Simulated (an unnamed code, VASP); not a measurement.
# MoS2: VASP beside the unnamed code

Wanted: the spread between two codes on one cell, functional and k mesh. The cell is taken from a series of runs on this material, whose earlier steps may have relaxed, scaled, displaced or heated it; both programs get it as it stands.

Method: plane waves, with VASP 6.6.1 beside it; PBEsol with D3(BJ), in the unnamed code.

## 1. The starting structure

Symmetry: P6_3/mmc, No. 194, hexagonal system. The conventional cell has a = 3.135 Å, b = 3.135 Å, c = 12.205 Å, α = 90.00°, β = 90.00°, γ = 120.00°. Nearest to S lie 3 Mo at 2.39 Å. Nearest to Mo lie 6 S at 2.39 Å. Farther neighbours and most contacts between anions are not listed.

Coordinates:

```cif
data_structure
_symmetry_space_group_name_H-M 'P6_3/mmc'
_symmetry_Int_Tables_number 194
_cell_length_a 3.1353
_cell_length_b 3.1353
_cell_length_c 12.2052
_cell_angle_alpha 90.000
_cell_angle_beta 90.000
_cell_angle_gamma 120.000
_cell_volume 103.90
loop_
_atom_site_label
_atom_site_type_symbol
_atom_site_symmetry_multiplicity
_atom_site_Wyckoff_symbol
_atom_site_fract_x
_atom_site_fract_y
_atom_site_fract_z
_atom_site_occupancy
S1 S 4 f 0.33333 0.66667 0.62216 1
Mo1 Mo 2 c 0.33333 0.66667 0.25000 1
```

## 2. VASP: zone-centre phonons, PBEsol with D3(BJ)

Second derivatives magnify differences that forces hide, and they need a tight electronic threshold.

Lines of VASP's logs that name or quote its potential files are left out.

The input, INCAR:

```
SYSTEM = MoS2
PREC = Accurate
ENCUT = 500
EDIFF = 1E-08
NELM = 120
ISMEAR = 0
SIGMA = 0.01
LREAL = .FALSE.
ALGO = Normal
GGA = PS
IVDW = 12
NBANDS = 32
LASPH = .TRUE.
LORBIT = 11
LWAVE = .FALSE.
LCHARG = .FALSE.
ISIF = 2
IBRION = 6
NFREE = 2
POTIM = 0.015
NSW = 1
GGA_COMPAT = .FALSE.
EFERMI = MIDGAP
```

The input, POSCAR:

```
MoS2
1.0
    3.1352907355      0.0000000000      0.0000000000
   -1.5676453678      2.7152414252      0.0000000000
    0.0000000000      0.0000000000     12.2051768737
S Mo
4 2
Direct
    0.3333333333      0.6666666667      0.6221632400
    0.6666666667      0.3333333333      0.1221632400
    0.3333333333      0.6666666667      0.8778367600
    0.6666666667      0.3333333333      0.3778367600
    0.3333333333      0.6666666667      0.2500000000
    0.6666666667      0.3333333333      0.7500000000
```

The input, KPOINTS:

```
Automatic mesh
0
Gamma
15 15 4
0 0 0
```

Potentials, in the order of the species: S and Mo_sv (PBE family, release 64).

Started as:

```
> export OMP_NUM_THREADS=3
> mpirun -np 1 vasp_std
```

Numbers of over 12 decimals in the logs are rounded to 6 here.

What it wrote:

```text
[banner, memory and clock lines left out]
running    1 mpi-ranks, on    1 nodes
 distrk:  each k-point on    1 cores,    1 groups
 distr:  one band on    1 cores,    1 groups
 Offloading initialized ...    1 GPUs detected
 POSCAR found type information on POSCAR S Mo
 POSCAR found :  2 types and       6 ions
|                                                                             |
|               ----> ADVICE to this user running VASP <----                  |
|                                                                             |
|     You enforced a specific xc type in the INCAR file but a different       |
|     [... a line on the potential file left out ...]
|     I HOPE YOU KNOW WHAT YOU ARE DOING!                                     |
|                                                                             |

 LDA part: xc-table for (Slater+PW92), standard interpolation
 POSCAR, INCAR and KPOINTS ok, starting setup
 FFT: planning ... GRIDC
 FFT: planning ... GRID_SOFT
 FFT: planning ... GRID
 WAVECAR not read
 entering main loop
       N       E                     dE             d eps       ncg     rms          rms(c)
DAV:   1     0.437470738423E+03    0.43747E+03   -0.29165E+04  5800   0.150E+03
DAV:   2    -0.267030651932E+02   -0.46417E+03   -0.45259E+03  6416   0.388E+02
DAV:   3    -0.493066989293E+02   -0.22604E+02   -0.22425E+02  6688   0.769E+01
DAV:   4    -0.497450838207E+02   -0.43838E+00   -0.43730E+00  6296   0.108E+01
DAV:   5    -0.497564712405E+02   -0.11387E-01   -0.11379E-01  6672   0.161E+00    0.370E+01
DAV:   6    -0.475968914264E+02    0.21596E+01   -0.17752E+01  5696   0.236E+01    0.129E+01
DAV:   7    -0.472485673309E+02    0.34832E+00   -0.80523E+00  5744   0.148E+01    0.846E+00
DAV:   8    -0.468937890679E+02    0.35478E+00   -0.14111E+00  6320   0.677E+00    0.305E+00
DAV:   9    -0.469032707694E+02   -0.94817E-02   -0.14023E-01  6896   0.181E+00    0.136E+00
DAV:  10    -0.468948299759E+02    0.84408E-02   -0.56119E-02  6184   0.139E+00    0.317E-01
DAV:  11    -0.468947213977E+02    0.10858E-03   -0.25053E-03  6624   0.288E-01    0.166E-01
DAV:  12    -0.468946554230E+02    0.65975E-04   -0.25569E-04  6336   0.833E-02    0.888E-02
DAV:  13    -0.468946493338E+02    0.60892E-05   -0.17000E-04  6888   0.659E-02    0.178E-02
DAV:  14    -0.468946496154E+02   -0.28163E-06   -0.16346E-05  6176   0.235E-02    0.238E-02
DAV:  15    -0.468946497530E+02   -0.13758E-06   -0.18111E-06  6376   0.771E-03    0.634E-03
DAV:  16    -0.468946494584E+02    0.29458E-06   -0.12926E-06  6232   0.655E-03    0.740E-04
DAV:  17    -0.468946495103E+02   -0.51871E-07   -0.72774E-08  5880   0.143E-03    0.148E-03
DAV:  18    -0.468946494948E+02    0.15424E-07   -0.23786E-09  3824   0.272E-04    0.102E-03
DAV:  19    -0.468946494831E+02    0.11785E-07   -0.38861E-09  3792   0.364E-04    0.263E-04
DAV:  20    -0.468946494807E+02    0.23281E-08   -0.49696E-10  3600   0.113E-04
   1 F= -.49161389E+02 E0= -.49161389E+02  d E =0.000000E+00
[... from here on, the cycles between the ionic steps are left out ...]
   2 F= -.49160255E+02 E0= -.49160255E+02  d E =0.000000E+00
   3 F= -.49160255E+02 E0= -.49160255E+02  d E =0.000000E+00
   4 F= -.49159404E+02 E0= -.49159404E+02  d E =0.000000E+00
   5 F= -.49159407E+02 E0= -.49159407E+02  d E =0.000000E+00
   6 F= -.49159024E+02 E0= -.49159024E+02  d E =0.000000E+00
   7 F= -.49159024E+02 E0= -.49159024E+02  d E =0.000000E+00
   8 F= -.49157884E+02 E0= -.49157884E+02  d E =0.000000E+00
 Finite differences progress:
  Degree of freedom:   4/  4
  Displacement:        1/  2
  Total:               7/  8
 bond charge predicted
       N       E                     dE             d eps       ncg     rms          rms(c)
DAV:   1    -0.468784936162E+02    0.12646E-01   -0.56514E+00  6400   0.160E+01    0.571E-01
DAV:   2    -0.468916527523E+02   -0.13159E-01   -0.14415E-01  7664   0.240E+00    0.167E-01
DAV:   3    -0.468911371394E+02    0.51561E-03   -0.23889E-03  8264   0.316E-01    0.917E-02
DAV:   4    -0.468911431217E+02   -0.59823E-05   -0.95651E-04  7816   0.158E-01    0.532E-02
DAV:   5    -0.468911402385E+02    0.28832E-05   -0.56377E-05  7904   0.466E-02    0.405E-02
DAV:   6    -0.468911403824E+02   -0.14385E-06   -0.10294E-05  8024   0.211E-02    0.186E-02
DAV:   7    -0.468911396268E+02    0.75561E-06   -0.43817E-06  8000   0.117E-02    0.605E-03
DAV:   8    -0.468911395016E+02    0.12514E-06   -0.19737E-06  7728   0.783E-03    0.203E-03
DAV:   9    -0.468911395197E+02   -0.18108E-07   -0.10990E-07  7760   0.194E-03    0.123E-03
DAV:  10    -0.468911395253E+02   -0.55477E-08   -0.63449E-09  4624   0.461E-04
   9 F= -.49157884E+02 E0= -.49157884E+02  d E =0.000000E+00
 Finite differences progress:
  Degree of freedom:   4/  4
  Displacement:        2/  2
  Total:               8/  8
```

OUTCAR, selected parts (step 2):

```text
ion  position               nearest neighbor table
   1  0.333  0.667  0.622-   6 2.39   6 2.39   6 2.39
   2  0.667  0.333  0.122-   5 2.39   5 2.39   5 2.39
   3  0.333  0.667  0.878-   6 2.39   6 2.39   6 2.39
   4  0.667  0.333  0.378-   5 2.39   5 2.39   5 2.39
   5  0.333  0.667  0.250-   2 2.39   4 2.39   2 2.39   4 2.39   2 2.39   4 2.39
   6  0.667  0.333  0.750-   1 2.39   3 2.39   1 2.39   3 2.39   1 2.39   3 2.39

  LATTYP: Found a hexagonal cell.
 ALAT       =     3.1352907355
 C/A-ratio  =     3.8928373485

 Subroutine GETGRP returns: Found 24 space group operations
 (whereof 12 operations were pure point group operations)

The static configuration has the point symmetry D_3d.
 The point group associated with its full space group is D_6h.

 Found     81 irreducible k-points:

   k-points           NKPTS =     81   k-points in BZ     NKDIM =     81   number of bands    NBANDS=     32

   dimension x,y,z NGX =    24 NGY =   24 NGZ =   90
   dimension x,y,z NGXF=    48 NGYF=   48 NGZF=  180

   ENCUT  =  500.0 eV  36.75 Ry    6.06 a.u.   5.72  5.72 22.25*2*pi/ulx,y,z

   NELECT =      52.0000    total number of electrons

 k-points in reciprocal lattice and weights: Automatic mesh
   0.00000000  0.00000000  0.00000000       0.001
   0.06666667  0.00000000  0.00000000       0.007
   0.13333333  0.00000000  0.00000000       0.007
   0.20000000  0.00000000  0.00000000       0.007
   0.26666667  0.00000000  0.00000000       0.007
   0.33333333  0.00000000  0.00000000       0.007
   0.40000000  0.00000000  0.00000000       0.007
   0.46666667  0.00000000  0.00000000       0.007
   0.06666667  0.06666667  0.00000000       0.007
[...]
-----------------------------------------------------------------------------------
    total drift:                               -0.000000      0.000000     -0.000211

  FREE ENERGIE OF THE ION-ELECTRON SYSTEM (eV)
  ---------------------------------------------------
  free  energy   TOTEN  =       -49.1578838709 eV

  energy  without entropy=      -49.1578838709  energy(sigma->0) =      -49.15788387

 Eigenvectors and eigenvalues of the dynamical matrix
 ----------------------------------------------------

   1 f  =   14.128979 THz    88.774995 2PiTHz  471.292020 cm-1    58.432737 meV
             X         Y         Z           dx          dy          dz
     -0.000000  1.810161  7.593612    -0.000000   -0.000000   -0.389158
      1.567645  0.905080  1.491024    -0.000000   -0.000000    0.389158
     -0.000000  1.810161 10.714153    -0.000000   -0.000000   -0.389158
      1.567645  0.905080  4.611564    -0.000000   -0.000000    0.389158
     -0.000000  1.810161  3.051294     0.000000    0.000000   -0.443973
      1.567645  0.905080  9.153883     0.000000    0.000000    0.443973

   2 f  =   14.028773 THz    88.145382 2PiTHz  467.949506 cm-1    58.018318 meV
             X         Y         Z           dx          dy          dz
     -0.000000  1.810161  7.593612    -0.000000    0.000000    0.387101
      1.567645  0.905080  1.491024    -0.000000    0.000000    0.387101
     -0.000000  1.810161 10.714153    -0.000000    0.000000    0.387101
      1.567645  0.905080  4.611564    -0.000000    0.000000    0.387101
     -0.000000  1.810161  3.051294     0.000000   -0.000000   -0.447555
      1.567645  0.905080  9.153883     0.000000   -0.000000   -0.447555

   3 f  =   12.276111 THz    77.133083 2PiTHz  409.486998 cm-1    50.769894 meV
             X         Y         Z           dx          dy          dz
     -0.000000  1.810161  7.593612    -0.000000    0.000000   -0.500000
      1.567645  0.905080  1.491024     0.000000    0.000000   -0.500000
     -0.000000  1.810161 10.714153    -0.000000    0.000000    0.500000
      1.567645  0.905080  4.611564     0.000000    0.000000    0.500000
     -0.000000  1.810161  3.051294    -0.000000   -0.000000   -0.000000
      1.567645  0.905080  9.153883    -0.000000   -0.000000   -0.000000

   4 f  =   12.138931 THz    76.271150 2PiTHz  404.911140 cm-1    50.202560 meV
             X         Y         Z           dx          dy          dz
     -0.000000  1.810161  7.593612    -0.000000    0.000000    0.500000
      1.567645  0.905080  1.491024     0.000000    0.000000   -0.500000
     -0.000000  1.810161 10.714153    -0.000000    0.000000   -0.500000
      1.567645  0.905080  4.611564     0.000000    0.000000    0.500000
     -0.000000  1.810161  3.051294    -0.000000   -0.000000   -0.000000
      1.567645  0.905080  9.153883     0.000000   -0.000000    0.000000

   5 f  =   11.549324 THz    72.566543 2PiTHz  385.243979 cm-1    47.764144 meV
             X         Y         Z           dx          dy          dz
     -0.000000  1.810161  7.593612    -0.254000    0.292054   -0.000000
      1.567645  0.905080  1.491024    -0.254000    0.292054    0.000000
     -0.000000  1.810161 10.714153    -0.254000    0.292054    0.000000
      1.567645  0.905080  4.611564    -0.254000    0.292054   -0.000000
     -0.000000  1.810161  3.051294     0.293755   -0.337765    0.000000
      1.567645  0.905080  9.153883     0.293755   -0.337765    0.000000

   6 f  =   11.549324 THz    72.566543 2PiTHz  385.243979 cm-1    47.764144 meV
             X         Y         Z           dx          dy          dz
     -0.000000  1.810161  7.593612     0.292054    0.254000    0.000000
      1.567645  0.905080  1.491024     0.292054    0.254000    0.000000
     -0.000000  1.810161 10.714153     0.292054    0.254000   -0.000000
      1.567645  0.905080  4.611564     0.292054    0.254000   -0.000000
     -0.000000  1.810161  3.051294    -0.337765   -0.293755   -0.000000
      1.567645  0.905080  9.153883    -0.337765   -0.293755    0.000000

   7 f  =   11.539203 THz    72.502950 2PiTHz  384.906376 cm-1    47.722287 meV
             X         Y         Z           dx          dy          dz
     -0.000000  1.810161  7.593612     0.254448   -0.292568    0.000000
      1.567645  0.905080  1.491024    -0.254448    0.292568   -0.000000
     -0.000000  1.810161 10.714153     0.254448   -0.292568   -0.000000
      1.567645  0.905080  4.611564    -0.254448    0.292568    0.000000
     -0.000000  1.810161  3.051294     0.292979   -0.336873   -0.000000
      1.567645  0.905080  9.153883    -0.292979    0.336873   -0.000000

   8 f  =   11.539203 THz    72.502950 2PiTHz  384.906376 cm-1    47.722287 meV
             X         Y         Z           dx          dy          dz
     -0.000000  1.810161  7.593612     0.292568    0.254448   -0.000000
      1.567645  0.905080  1.491024    -0.292568   -0.254448   -0.000000
     -0.000000  1.810161 10.714153     0.292568    0.254448    0.000000
      1.567645  0.905080  4.611564    -0.292568   -0.254448   -0.000000
     -0.000000  1.810161  3.051294     0.336873    0.292979   -0.000000
      1.567645  0.905080  9.153883    -0.336873   -0.292979    0.000000

   9 f  =    8.611796 THz    54.109512 2PiTHz  287.258605 cm-1    35.615512 meV
             X         Y         Z           dx          dy          dz
     -0.000000  1.810161  7.593612     0.328116   -0.377280   -0.000000
      1.567645  0.905080  1.491024     0.328116   -0.377280    0.000000
     -0.000000  1.810161 10.714153    -0.328116    0.377280    0.000000
      1.567645  0.905080  4.611564    -0.328116    0.377280   -0.000000
     -0.000000  1.810161  3.051294    -0.000000    0.000000   -0.000000
      1.567645  0.905080  9.153883     0.000000   -0.000000   -0.000000

  10 f  =    8.611796 THz    54.109512 2PiTHz  287.258605 cm-1    35.615512 meV
             X         Y         Z           dx          dy          dz
     -0.000000  1.810161  7.593612    -0.377280   -0.328116   -0.000000
      1.567645  0.905080  1.491024    -0.377280   -0.328116    0.000000
     -0.000000  1.810161 10.714153     0.377280    0.328116    0.000000
      1.567645  0.905080  4.611564     0.377280    0.328116   -0.000000
     -0.000000  1.810161  3.051294    -0.000000    0.000000   -0.000000
      1.567645  0.905080  9.153883    -0.000000    0.000000    0.000000

  11 f  =    8.540005 THz    53.658436 2PiTHz  284.863914 cm-1    35.318608 meV
             X         Y         Z           dx          dy          dz
     -0.000000  1.810161  7.593612     0.328119   -0.377277   -0.000000
      1.567645  0.905080  1.491024    -0.328119    0.377277   -0.000000
     -0.000000  1.810161 10.714153    -0.328119    0.377277    0.000000
      1.567645  0.905080  4.611564     0.328119   -0.377277    0.000000
     -0.000000  1.810161  3.051294    -0.000000   -0.000000    0.000000
      1.567645  0.905080  9.153883     0.000000    0.000000    0.000000

  12 f  =    8.540005 THz    53.658436 2PiTHz  284.863914 cm-1    35.318608 meV
             X         Y         Z           dx          dy          dz
     -0.000000  1.810161  7.593612    -0.377277   -0.328119   -0.000000
      1.567645  0.905080  1.491024     0.377277    0.328119   -0.000000
     -0.000000  1.810161 10.714153     0.377277    0.328119    0.000000
      1.567645  0.905080  4.611564    -0.377277   -0.328119    0.000000
     -0.000000  1.810161  3.051294     0.000000   -0.000000    0.000000
      1.567645  0.905080  9.153883    -0.000000   -0.000000   -0.000000

  13 f  =    1.428016 THz     8.972486 2PiTHz   47.633472 cm-1     5.905795 meV
             X         Y         Z           dx          dy          dz
     -0.000000  1.810161  7.593612     0.000000    0.000000   -0.313937
      1.567645  0.905080  1.491024    -0.000000   -0.000000    0.313937
     -0.000000  1.810161 10.714153     0.000000    0.000000   -0.313937
      1.567645  0.905080  4.611564    -0.000000   -0.000000    0.313937
     -0.000000  1.810161  3.051294    -0.000000   -0.000000    0.550352
      1.567645  0.905080  9.153883     0.000000    0.000000   -0.550352
    [... 42 further lines ...]
      1.567645  0.905080  4.611564     0.142891    0.282437    0.000000
     -0.000000  1.810161  3.051294     0.247107    0.488427    0.000000
      1.567645  0.905080  9.153883     0.247107    0.488427    0.000000

 ELASTIC MODULI CONTR FROM IONIC RELAXATION (kBar)
 Direction    XX          YY          ZZ          XY          YZ          ZX
 --------------------------------------------------------------------------------
 XX        -415.7258   -272.6585   -954.1375      0.0000     -0.0000     -0.0000
 YY        -272.6585   -415.7258   -954.1375      0.0000      0.0000      0.0000
 ZZ        -954.1375   -954.1375  -2644.9711      0.0000      0.0000      0.0000
 XY           0.0000      0.0000      0.0000    -71.5337     -0.0000      0.0000
 YZ          -0.0000     -0.0000      0.0000      0.0000  -1331.4698      0.0000
 ZX          -0.0000      0.0000      0.0000     -0.0000      0.0000  -1331.4693
 --------------------------------------------------------------------------------

 total charge
# of ion       s       p       d       tot
------------------------------------------
    1        1.359   2.326   0.000   3.685
    2        1.359   2.326   0.000   3.685
    3        1.359   2.326   0.000   3.685
    4        1.359   2.326   0.000   3.685
    5        2.301   6.232   4.000  12.532
    6        2.301   6.232   4.000  12.532
--------------------------------------------------
tot         10.036  21.768   7.999  39.803
```

CONTCAR:

```
MoS2
    1.000000000000000
     3.1352907354999999    0.0000000000000000    0.0000000000000000
    -1.5676453678000000    2.7152414251999999    0.0000000000000000
     0.0000000000000000    0.0000000000000000   12.2051768736999993
  S               Mo
     4     2
Direct
     0.3333333332999970    0.6666666667000030    0.6221632399999990
     0.6666666667000030    0.3333333332999970    0.1221632399999990
     0.3333333332999970    0.6666666667000030    0.8778367600000010
     0.6666666667000030    0.3333333332999970    0.3778367600000010
     0.3333333332999970    0.6666666667000030    0.2487710133040085
     0.6666666667000030    0.3333333332999970    0.7500000000000000
```

This run has no spin polarisation, so a moment on Mo, if there is one, isn't seen. The last energy, forces, stress and levels in OUTCAR belong to the last displaced cell, not to the cell of POSCAR.

Levels, forces or a CONTCAR printed for this step are those of its last displaced cell, not of the structure at rest.

[end of part 1 of 2]

[Lines on the potential files, build, host, timing and source positions are cut from VASP's logs without a mark.]

[Logs are printed without paths, hosts, clocks, repeated set-up lines and the standing remarks that a program may print on its own settings, such as how far it seeks lower states.]

[Hosts, paths, dates, database ids (printed as entryN), source tags and the programs' standing remarks are cut or masked in the printed files.]

[VASP runs that did not converge can be left out without a line of their own.]
